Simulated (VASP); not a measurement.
# CdAu (P4mm) in VASP: a series of runs

The runs below take CdAu through single point, with PBEsol.

Everything below comes from runs of VASP 6.6.1. Logs are shortened: lines on timing, memory, paths and dates and some standing lists are left out, and cuts for length are marked.

**1. The cell of the first run**

Symmetry: P4mm, No. 99, tetragonal system. The conventional cell has a = 3.340 Å, b = 3.340 Å, c = 3.340 Å, α = 90.00°, β = 90.00°, γ = 90.00°. Cd (site symmetry 4mm) has 8 Au at 2.64 to 3.21 Å and 6 Cd at 3.34 Å within 3.5 Å. Au (site symmetry 4mm) has 8 Cd at 2.64 to 3.21 Å and 6 Au at 3.34 Å within 3.5 Å.

**2. Single point, PBEsol (all Au atoms moved -0.500 Å, as atom 2 along Cartesian [0 0 1])**

INCAR

```
  PREC = Accurate
  ENCUT = 520
  EDIFF = 1E-6
  ISMEAR = 0
  SIGMA = 0.15
  LREAL = F
  LASPH = T
  NELM = 100
  ALGO = Fast
  ISIF = 2
  LWAVE = F
  LCHARG = F
  GGA = PS
  NBANDS = 18
```

KPOINTS

```
regular mesh
0
Gamma
  14 14 14
```

POSCAR

```
CdAu
1.0
    3.3400000000      0.0000000000      0.0000000000
    0.0000000000      3.3400000000      0.0000000000
    0.0000000000      0.0000000000      3.3400000000
Cd Au
1 1
Direct
    0.5000000000      0.5000000000      0.5000000000
    0.0000000000      0.0000000000     -0.1497005988
```

Potentials or basis: VASP PAW PBE potentials, release 64 (Cd, Au).

Launch:

```sh
$ cat potpaw_PBE.64/Cd/POTCAR potpaw_PBE.64/Au/POTCAR > POTCAR
$ mpirun -np 1 vasp_std > vasp.out
```

OUTCAR:

```text
PREC = Accurate
   ENCUT = 520
   EDIFF = 1E-6
   ISMEAR = 0
   LREAL = F
   LASPH = T
   NELM = 100
   ISIF = 2
   GGA = PS

 ion  position               nearest neighbor table
   1  0.500  0.500  0.500-   2 2.64   2 2.64   2 2.64   2 2.64   2 3.21   2 3.21   2 3.21   2 3.21

   2  0.000  0.000  0.850-   1 2.64   1 2.64   1 2.64   1 2.64   1 3.21   1 3.21   1 3.21   1 3.21

  LATTYP: Found a simple cubic cell.
 ALAT       =     3.3400000000

  Lattice vectors:

 A1 = (   3.3400000000,   0.0000000000,   0.0000000000)
 A2 = (   0.0000000000,   3.3400000000,   0.0000000000)
 A3 = (   0.0000000000,   0.0000000000,   3.3400000000)

Analysis of symmetry for initial positions (statically):
=====================================================================
 Subroutine PRICEL returns:
 Original cell was already a primitive cell.

 Routine SETGRP: Setting up the symmetry group for a
 simple cubic supercell.

 Subroutine GETGRP returns: Found  8 space group operations
 (whereof  8 operations were pure point group operations)
 out of a pool of 48 trial point group operations.

The static configuration has the point symmetry C_4v.

Analysis of symmetry for dynamics (positions and initial velocities):
=====================================================================
 Subroutine PRICEL returns:
 Original cell was already a primitive cell.

 Routine SETGRP: Setting up the symmetry group for a
 simple cubic supercell.

 Subroutine GETGRP returns: Found  8 space group operations
 (whereof  8 operations were pure point group operations)
 out of a pool of 48 trial point group operations.

The dynamic configuration has the point symmetry C_4v.

 Subroutine INISYM returns: Found  8 space group operations
 (whereof  8 operations are pure point group operations),
 and found     1 'primitive' translations

----------------------------------------------------------------------------------------

                                     Primitive cell

  volume of cell :      37.2597

  direct lattice vectors                    reciprocal lattice vectors
     3.340000000  0.000000000  0.000000000     0.299401198  0.000000000  0.000000000
     0.000000000  3.340000000  0.000000000     0.000000000  0.299401198  0.000000000
     0.000000000  0.000000000  3.340000000     0.000000000  0.000000000  0.299401198

  length of vectors
     3.340000000  3.340000000  3.340000000     0.299401198  0.299401198  0.299401198

  position of ions in fractional coordinates (direct lattice)
     0.500000000  0.500000000  0.500000000
     0.000000000  0.000000000  0.850299401

  ion indices of the primitive-cell ions
   primitive index   ion index
                 1           1
                 2           2

----------------------------------------------------------------------------------------

 KPOINTS: regular mesh

Automatic generation of k-mesh.
 Grid dimensions read from file:
 generate k-points for:   14   14   14

 Generating k-lattice:

  Cartesian coordinates                     Fractional coordinates (reciprocal lattice)
     0.021385800  0.000000000  0.000000000     0.071428571  0.000000000  0.000000000
     0.000000000  0.021385800  0.000000000     0.000000000  0.071428571  0.000000000
     0.000000000  0.000000000  0.021385800     0.000000000  0.000000000  0.071428571

  Length of vectors
     0.021385800  0.021385800  0.021385800

  Shift w.r.t. Gamma in fractional coordinates (k-lattice)
     0.000000000  0.000000000  0.000000000

 Subroutine IBZKPT returns following result:
 ===========================================

 Found    288 irreducible k-points:

 Following reciprocal coordinates:
            Coordinates               Weight
  0.000000  0.000000  0.000000      1.000000
  0.071429  0.000000  0.000000      4.000000
  0.000000  0.000000  0.071429      2.000000
  0.142857  0.000000  0.000000      4.000000
  0.000000  0.000000  0.142857      2.000000
  0.214286  0.000000  0.000000      4.000000
[... 16 lines left out ...]
  0.071429  0.000000  0.214286      8.000000
  0.285714  0.071429  0.000000      8.000000
 [... further k-points ...]
   k-points           NKPTS =    288   k-points in BZ     NKDIM =    288   number of bands    NBANDS=     18
   number of dos      NEDOS =    301   number of ions     NIONS =      2
   total plane-waves  NPLWV =  21952
   dimension x,y,z NGX =    28 NGY =   28 NGZ =   28
   dimension x,y,z NGXF=    56 NGYF=   56 NGZF=   56
   ions per type =               1   1
   NGX,Y,Z   is equivalent  to a cutoff of  13.94, 13.94, 13.94 a.u.
   NGXF,Y,Z  is equivalent  to a cutoff of  27.87, 27.87, 27.87 a.u.
 SYSTEM =  unknown system
   PREC   = accura    normal or accurate (medium, high low for compatibility)
   ISTART =      0    job   : 0-new  1-cont  2-samecut
   ICHARG =      2    charge: 1-file 2-atom 10-const
   ISPIN  =      1    spin polarized calculation?
   LNONCOLLINEAR =      F non collinear calculations
   LSORBIT =      F    spin-orbit coupling
   LASPH  =      T    aspherical Exc in radial PAW
   ENCUT  =  520.0 eV  38.22 Ry    6.18 a.u.   6.21  6.21  6.21*2*pi/ulx,y,z
   NELM   =    100;   NELMIN=  2; NELMDL= -5     # of ELM steps
   EDIFF  = 0.1E-05   stopping-criterion for ELM
   LREAL  =      F    real-space projection
   EDIFFG = 0.1E-04   stopping-criterion for IOM
   NSW    =      0    number of steps for IOM
   IBRION =     -1    ionic relax: 0-MD 1-quasi-New 2-CG
   NFREE  =      0    steps in history (QN), initial steepest desc. (CG)
   ISIF   =      2    stress and relaxation
   ISYM   =      2    0-nonsym 1-usesym 2-fastsym
   POTIM  = 0.5000    time-step for ionic-motion
   TEBEG  =    0.0;   TEEND  =   0.0 temperature during run
   PSTRESS=    0.0 pullay stress
   NELECT =      23.0000    total number of electrons
   NUPDOWN=      -1.0000    fix difference up-down
   EMIN   =  10.00;   EMAX   =-10.00  energy-range for DOS
   EFERMI =   0.00;   METHOD = LEGACY
   ISMEAR =     0;   SIGMA  =   0.15  broadening in eV -4-tet -1-fermi 0-gaus
   EFERMI_NEDOS =   21; number of points for ismear=-14 and -15
   IALGO  =     68    algorithm
   IMIX   =      4    mixing-type and parameters
     AMIX     =   0.40;   BMIX     =  1.00
     AMIX_MAG =   1.60;   BMIX_MAG =  1.00
  volume/ion in A,a.u.               =      18.63       125.72
  Fermi-wavevector in a.u.,A,eV,Ry     =   1.393919  2.634126 26.436271  1.943011
  Thomas-Fermi vector in A             =   2.517519
   LORBIT       =      0    0 simple, 1 ext, 2 COOP (PROOUT), +10 PAW based schemes
   GGA     = PS    functional components
   LHFCALC =     F    Hartree Fock is set to
   AEXX    =    0.0000 exact exchange contribution
   IVDW    =     0    specifies the selected vdW correction
   LEPSILON=     F    determine dielectric tensor
   LRPA    =     F    only Hartree local field effects (RPA)
 non-spin polarized calculation
 RMM-DIIS sequential band-by-band and
 Gauss-broadening in eV      SIGMA  =   0.15
  energy-cutoff  :      520.00
  volume of cell :       37.26
 maximum number of plane-waves:      1024
 NGX is ok and might be reduce to    28
   NGX = 13   NGY = 13   NGZ = 13

 number of electron      23.0000001 magnetization

 Free energy of the ion-electron system (eV)
  ---------------------------------------------------
  ext. energy  EPLUGINS =         0.00000000
  ---------------------------------------------------
  free energy    TOTEN  =        -5.01560614 eV

  energy without entropy =       -5.00979367  energy(sigma->0) =       -5.01269990

 E-fermi :   5.9838     XC(G=0): -12.1344

 val. band max:        5.9760384326   @ k =   0.3571   0.2857   0.0714
 cond. band min:       6.0074949168   @ k =   0.2857   0.0714   0.0714
 fundamental gap:      0.0314564841
 Fermi energy:         5.9838439157

 k-point     1 :       0.0000    0.0000    0.0000
  band No.  band energies     occupation
      1      -3.7472      2.00000
      2      -3.6471      2.00000
      3      -3.3321      2.00000
      4      -2.9887      2.00000
      5      -2.6703      2.00000
      6      -2.6703      2.00000
[... 10 lines left out ...]
     17      17.6947      0.00000
     18      22.8450      0.00000

 k-point     2 :       0.0714    0.0000    0.0000
  band No.  band energies     occupation
      1      -3.6711      2.00000
      2      -3.6167      2.00000
      3      -3.3242      2.00000
      4      -2.9945      2.00000
      5      -2.6795      2.00000
      6      -2.6719      2.00000
[... 10 lines left out ...]
     17      18.0229      0.00000
     18      22.6427      0.00000

 k-point     3 :       0.0000    0.0000    0.0714
  band No.  band energies     occupation
      1      -3.6906      2.00000
      2      -3.6366      2.00000
      3      -3.2869      2.00000
      4      -2.9832      2.00000
      5      -2.6785      2.00000
      6      -2.6785      2.00000
[... 10 lines left out ...]
     17      17.6549      0.00000
     18      22.9044      0.00000

 k-point     4 :       0.1429    0.0000    0.0000
  band No.  band energies     occupation
      1      -3.5619      2.00000
      2      -3.4348      2.00000
      3      -3.2857      2.00000
      4      -3.0094      2.00000
      5      -2.6993      2.00000
      6      -2.6779      2.00000
[... 375 lines left out ...]
      4      -3.0306      2.00000
      5      -2.7000      2.00000
      6      -2.5957      2.00000
[... 10 lines left out ...]
     17      20.7512      0.00000
     18      21.2196      0.00000

 k-point    23 :       0.0714    0.0000    0.2143
  band No.  band energies     occupation
      1      -3.5387      2.00000
      2      -3.3694      2.00000
      3      -2.9637      2.00000
      4      -2.8999      2.00000
      5      -2.7330      2.00000
      6      -2.6012      2.00000
[... 10 lines left out ...]
     17      19.9437      0.00000
     18      21.3623      0.00000

 k-point    24 :       0.2857    0.0714    0.0000
  band No.  band energies     occupation
      1      -3.3939      2.00000
      2      -3.1546      2.00000
      3      -3.0880      2.00000
      4      -2.9393      2.00000
      5      -2.7216      2.00000
      6      -2.1966      2.00000
[... 10 lines left out ...]
     17      19.0546      0.00000
     18      21.3569      0.00000

 [... further k-points ...]
[... 5 lines left out ...]
  --------------------------------------------------------------------------------------
  -------------------------------------------------------------------------------------
  Total        2.8444997      2.8444997      0.3770588      0.0000000      0.0000000      0.0000000
  in kB      122.3142550    122.3142550     16.2136287      0.0000000      0.0000000      0.0000000
  external PRESSURE =      86.9473796 kB  Pullay stress =       0.0000000 kB

 VOLUME and BASIS-vectors are now :
 -----------------------------------------------------------------------------
  energy-cutoff  :      520.00
  volume of cell :       37.26
      direct lattice vectors                 reciprocal lattice vectors
     3.340000000  0.000000000  0.000000000     0.299401198  0.000000000  0.000000000
     0.000000000  3.340000000  0.000000000     0.000000000  0.299401198  0.000000000
     0.000000000  0.000000000  3.340000000     0.000000000  0.000000000  0.299401198

 POSITION                                       TOTAL-FORCE (eV/Angst)
 -----------------------------------------------------------------------------------
      1.67000      1.67000      1.67000         0.000000     -0.000000     -1.780423
      0.00000      0.00000      2.84000        -0.000000      0.000000      1.780423
 -----------------------------------------------------------------------------------
    total drift:                                0.000000      0.000000      0.002025

  FREE ENERGIE OF THE ION-ELECTRON SYSTEM (eV)
  ---------------------------------------------------
  free  energy   TOTEN  =        -5.0156061371 eV

  energy  without entropy=       -5.0097936674  energy(sigma->0) =       -5.01269990
```

Wall time 60 s (1 thread of Intel Xeon 6975P-C (Granite Rapids), shared host); peak memory 0.32 GiB.

Results:

| Item | Value |
| --- | --- |
| Free energy | -5.0156 eV |
| Pressure | 8.7 GPa |
| Largest force | 1.780 eV/Å |

Forces on the atoms (eV/Å):
```
Cd   0.000  0.000 -1.780
Au   0.000  0.000  1.780
```

Stress tensor (GPa, compression positive):
```
12.23  0.00  0.00
 0.00 12.23  0.00
 0.00  0.00  1.62
```

Caveat: the cell differs from its parent crystal (all Au atoms moved -0.500 Å, as atom 2 along Cartesian [0 0 1]); the PAW data sets were made with another functional, which shifts forces and pressure a little; spin-orbit coupling is left out, which moves the levels of the heavy elements.

(Continued in part 2 of 2.)
